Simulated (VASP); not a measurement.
# TaAl3 (I4/mmm) in VASP: notebook, part 2 of 2

VASP 6.6.1. Earlier steps stand in the parts before.

## Step 4: Single point, PBEsol (13.09 Å³/atom)

INCAR

```
SYSTEM = TaAl3
PREC = Accurate
ENCUT = 520
EDIFF = 1E-7
ISMEAR = 0
SIGMA = 0.15
LREAL = .False.
LASPH = .True.
NELM = 100
ALGO = Fast
ISIF = 2
LWAVE = .False.
LCHARG = .True.
GGA = PS
LELF = .True.
LVHAR = .True.
NBANDS = 18
```

KPOINTS

```
Automatic mesh
0
Gamma
  16 16 16
  0 0 0
```

POSCAR

```
TaAl3
1.0
   -1.8308546570      1.8308546570      3.9053960688
    1.8308546570     -1.8308546570      3.9053960688
    1.8308546570      1.8308546570     -3.9053960688
Ta Al
1 3
Direct
    0.5000000000      0.5000000000      0.0000000000
    0.0000000000      0.0000000000      0.0000000000
    0.7500000000      0.2500000000      0.5000000000
    0.2500000000      0.7500000000      0.5000000000
```

Potentials or basis: VASP PAW PBE potentials, release 64 (Ta_pv, Al).

Command:

```console
$ cat potpaw_PBE.64/Ta_pv/POTCAR potpaw_PBE.64/Al/POTCAR > POTCAR
$ mpirun -np 1 vasp_std > vasp.out
```

OUTCAR:

```text
SYSTEM = TaAl3
   PREC = Accurate
   ENCUT = 520
   EDIFF = 1E-7
   ISMEAR = 0
   LREAL = .False.
   LASPH = .True.
   NELM = 100
   ISIF = 2
   GGA = PS

 ion  position               nearest neighbor table
   1  0.500  0.500  0.000-   2 2.59   2 2.59   2 2.59   2 2.59   4 2.68   3 2.68   4 2.68   3 2.68
                             4 2.68   4 2.68   3 2.68   3 2.68
   2  0.000  0.000  0.000-   1 2.59   1 2.59   1 2.59   1 2.59   4 2.68   3 2.68   4 2.68   3 2.68
                             3 2.68   3 2.68   4 2.68   4 2.68
   3  0.750  0.250  0.500-   4 2.59   4 2.59   4 2.59   4 2.59   2 2.68   1 2.68   2 2.68   1 2.68
                             1 2.68   1 2.68   2 2.68   2 2.68
   4  0.250  0.750  0.500-   3 2.59   3 2.59   3 2.59   3 2.59   2 2.68   1 2.68   2 2.68   1 2.68
[... 710 lines left out ...]
  Total        9.9503998      9.9503998     14.0013767      0.0000000     -0.0000000      0.0000000
  in kB      304.4516263    304.4516263    428.3990605      0.0000000     -0.0000000      0.0000000
  external PRESSURE =     345.7674377 kB  Pullay stress =       0.0000000 kB

 VOLUME and BASIS-vectors are now :
 -----------------------------------------------------------------------------
  energy-cutoff  :      520.00
  volume of cell :       52.36
      direct lattice vectors                 reciprocal lattice vectors
    -1.830854657  1.830854657  3.905396069     0.000000000  0.273096501  0.128027988
     1.830854657 -1.830854657  3.905396069     0.273096501  0.000000000  0.128027988
     1.830854657  1.830854657 -3.905396069     0.273096501  0.273096501  0.000000000

 POSITION                                       TOTAL-FORCE (eV/Angst)
 -----------------------------------------------------------------------------------
      0.00000      0.00000      3.90540         0.000000      0.000000      0.000000
      0.00000      0.00000      0.00000         0.000000      0.000000      0.000000
     -0.00000      1.83085      1.95270         0.000000     -0.000000      0.000000
      1.83085     -0.00000      1.95270        -0.000000      0.000000     -0.000000
 -----------------------------------------------------------------------------------
    total drift:                               -0.000000      0.000000      0.000000

  FREE ENERGIE OF THE ION-ELECTRON SYSTEM (eV)
  ---------------------------------------------------
  free  energy   TOTEN  =       -25.1134880105 eV

  energy  without entropy=      -25.1082282613  energy(sigma->0) =      -25.11085814
```

OSZICAR:

```text
N       E                     dE             d eps       ncg     rms          rms(c)
DAV:   1     0.908693352764E+02    0.90869E+02   -0.95767E+03 12668   0.990E+02
DAV:   2    -0.229298188640E+02   -0.11380E+03   -0.11082E+03 15476   0.246E+02
DAV:   3    -0.257309652871E+02   -0.28011E+01   -0.27703E+01 16086   0.343E+01
DAV:   4    -0.257569498252E+02   -0.25985E-01   -0.25966E-01 15300   0.359E+00
DAV:   5    -0.257573959322E+02   -0.44611E-03   -0.44610E-03 15654   0.477E-01    0.199E+01
RMM:   6    -0.252358200316E+02    0.52158E+00   -0.82572E-01 13709   0.503E+00    0.960E+00
RMM:   7    -0.251274665295E+02    0.10835E+00   -0.20385E-01 15182   0.263E+00    0.242E+00
RMM:   8    -0.251135699051E+02    0.13897E-01   -0.17649E-02 15615   0.896E-01    0.286E-01
RMM:   9    -0.251134938241E+02    0.76081E-04   -0.27414E-03 16839   0.327E-01    0.205E-01
RMM:  10    -0.251134795381E+02    0.14286E-04   -0.43147E-04 16214   0.144E-01    0.143E-01
RMM:  11    -0.251134950438E+02   -0.15506E-04   -0.12483E-04 16685   0.733E-02    0.179E-02
RMM:  12    -0.251134870823E+02    0.79615E-05   -0.37853E-05 14743   0.392E-02    0.145E-02
RMM:  13    -0.251134878296E+02   -0.74730E-06   -0.10689E-05 15995   0.211E-02    0.560E-03
RMM:  14    -0.251134878048E+02    0.24853E-07   -0.14419E-06 15387   0.779E-03    0.861E-03
RMM:  15    -0.251134880911E+02   -0.28631E-06   -0.68450E-07 12907   0.458E-03    0.945E-03
RMM:  16    -0.251134880105E+02    0.80557E-07   -0.72290E-08  9022   0.184E-03
   1 F= -.25113488E+02 E0= -.25110858E+02  d E =-.525975E-02
```

Run time: 6.1 min. Hardware: 1 thread of AMD EPYC 9R14 (Zen 4), shared host; peak memory 0.42 GiB.

Results:

```
Free energy            : -25.1135 eV
Pressure               : 34.6 GPa
Band gap on the k mesh : zero (bands 10 and 11 overlap by 0.46 eV)
```

Stress tensor (GPa, compression positive):
```
30.45  0.00  0.00
 0.00 30.45  0.00
 0.00  0.00 42.84
```

Levels at points of the mesh, in eV from the Fermi level:
```csv
k point,band 7,band 8,band 9,band 10,band 11,band 12,band 13,band 14
"(0.00, 0.00, 0.00)",-2.87,-2.71,-2.71,0.10,1.58,1.58,2.26,2.69
"(0.50, 0.00, 0.00)",-2.91,-2.67,-1.41,-0.44,1.74,1.97,2.69,3.77
"(0.50, 0.50, 0.00)",-4.57,-3.48,-3.12,-2.34,1.48,2.49,3.31,3.79
"(0.50, 0.50, 0.50)",-1.47,-1.46,-1.46,-0.11,-0.11,0.45,3.54,6.25
```

Caveat: the stress differs along the axes, from 30 to 43 GPa; the PAW data sets were made with another functional, which shifts forces and pressure a little; spin-orbit coupling is left out, which moves the levels of the heavy elements.

## Step 5: The runs side by side

```csv
cell,further INCAR settings,gap on the mesh (eV),pressure (GPa)
"a = 4.558 Å, angles 131.3, 131.3, 71.4°, 4 atoms",ALGO = Fast; EDIFF = 1e-06; NBANDS = 18,none,35.5
"a = 4.830 Å, angles 136.7, 136.7, 62.9°, 4 atoms",ALGO = Fast; EDIFF = 1e-06; NBANDS = 18,none,35.0
"a = 4.686 Å, angles 134.0, 134.0, 67.1°, 4 atoms",ALGO = Fast; EDIFF = 1e-07; NBANDS = 18,none,34.6
```

Alike in all rows: task single point; level PBEsol; potentials or basis VASP PAW PBE potentials, release 64 (Ta_pv, Al); no spin polarisation; k mesh 16 × 16 × 16; cutoff (eV) 520; smearing gaussian 0.15 eV.

Caveats: the PAW data sets were made with another functional, which shifts forces and pressure a little; spin-orbit coupling is left out, which moves the levels of the heavy elements; the stress differs along the axes, from 24 to 58 GPa (at least some runs); the stress differs along the axes, from 24 to 40 GPa (at least some runs); the stress differs along the axes, from 30 to 43 GPa (at least some runs).

Total energies depend on the potentials used, so only differences within one code and one set of settings carry meaning.
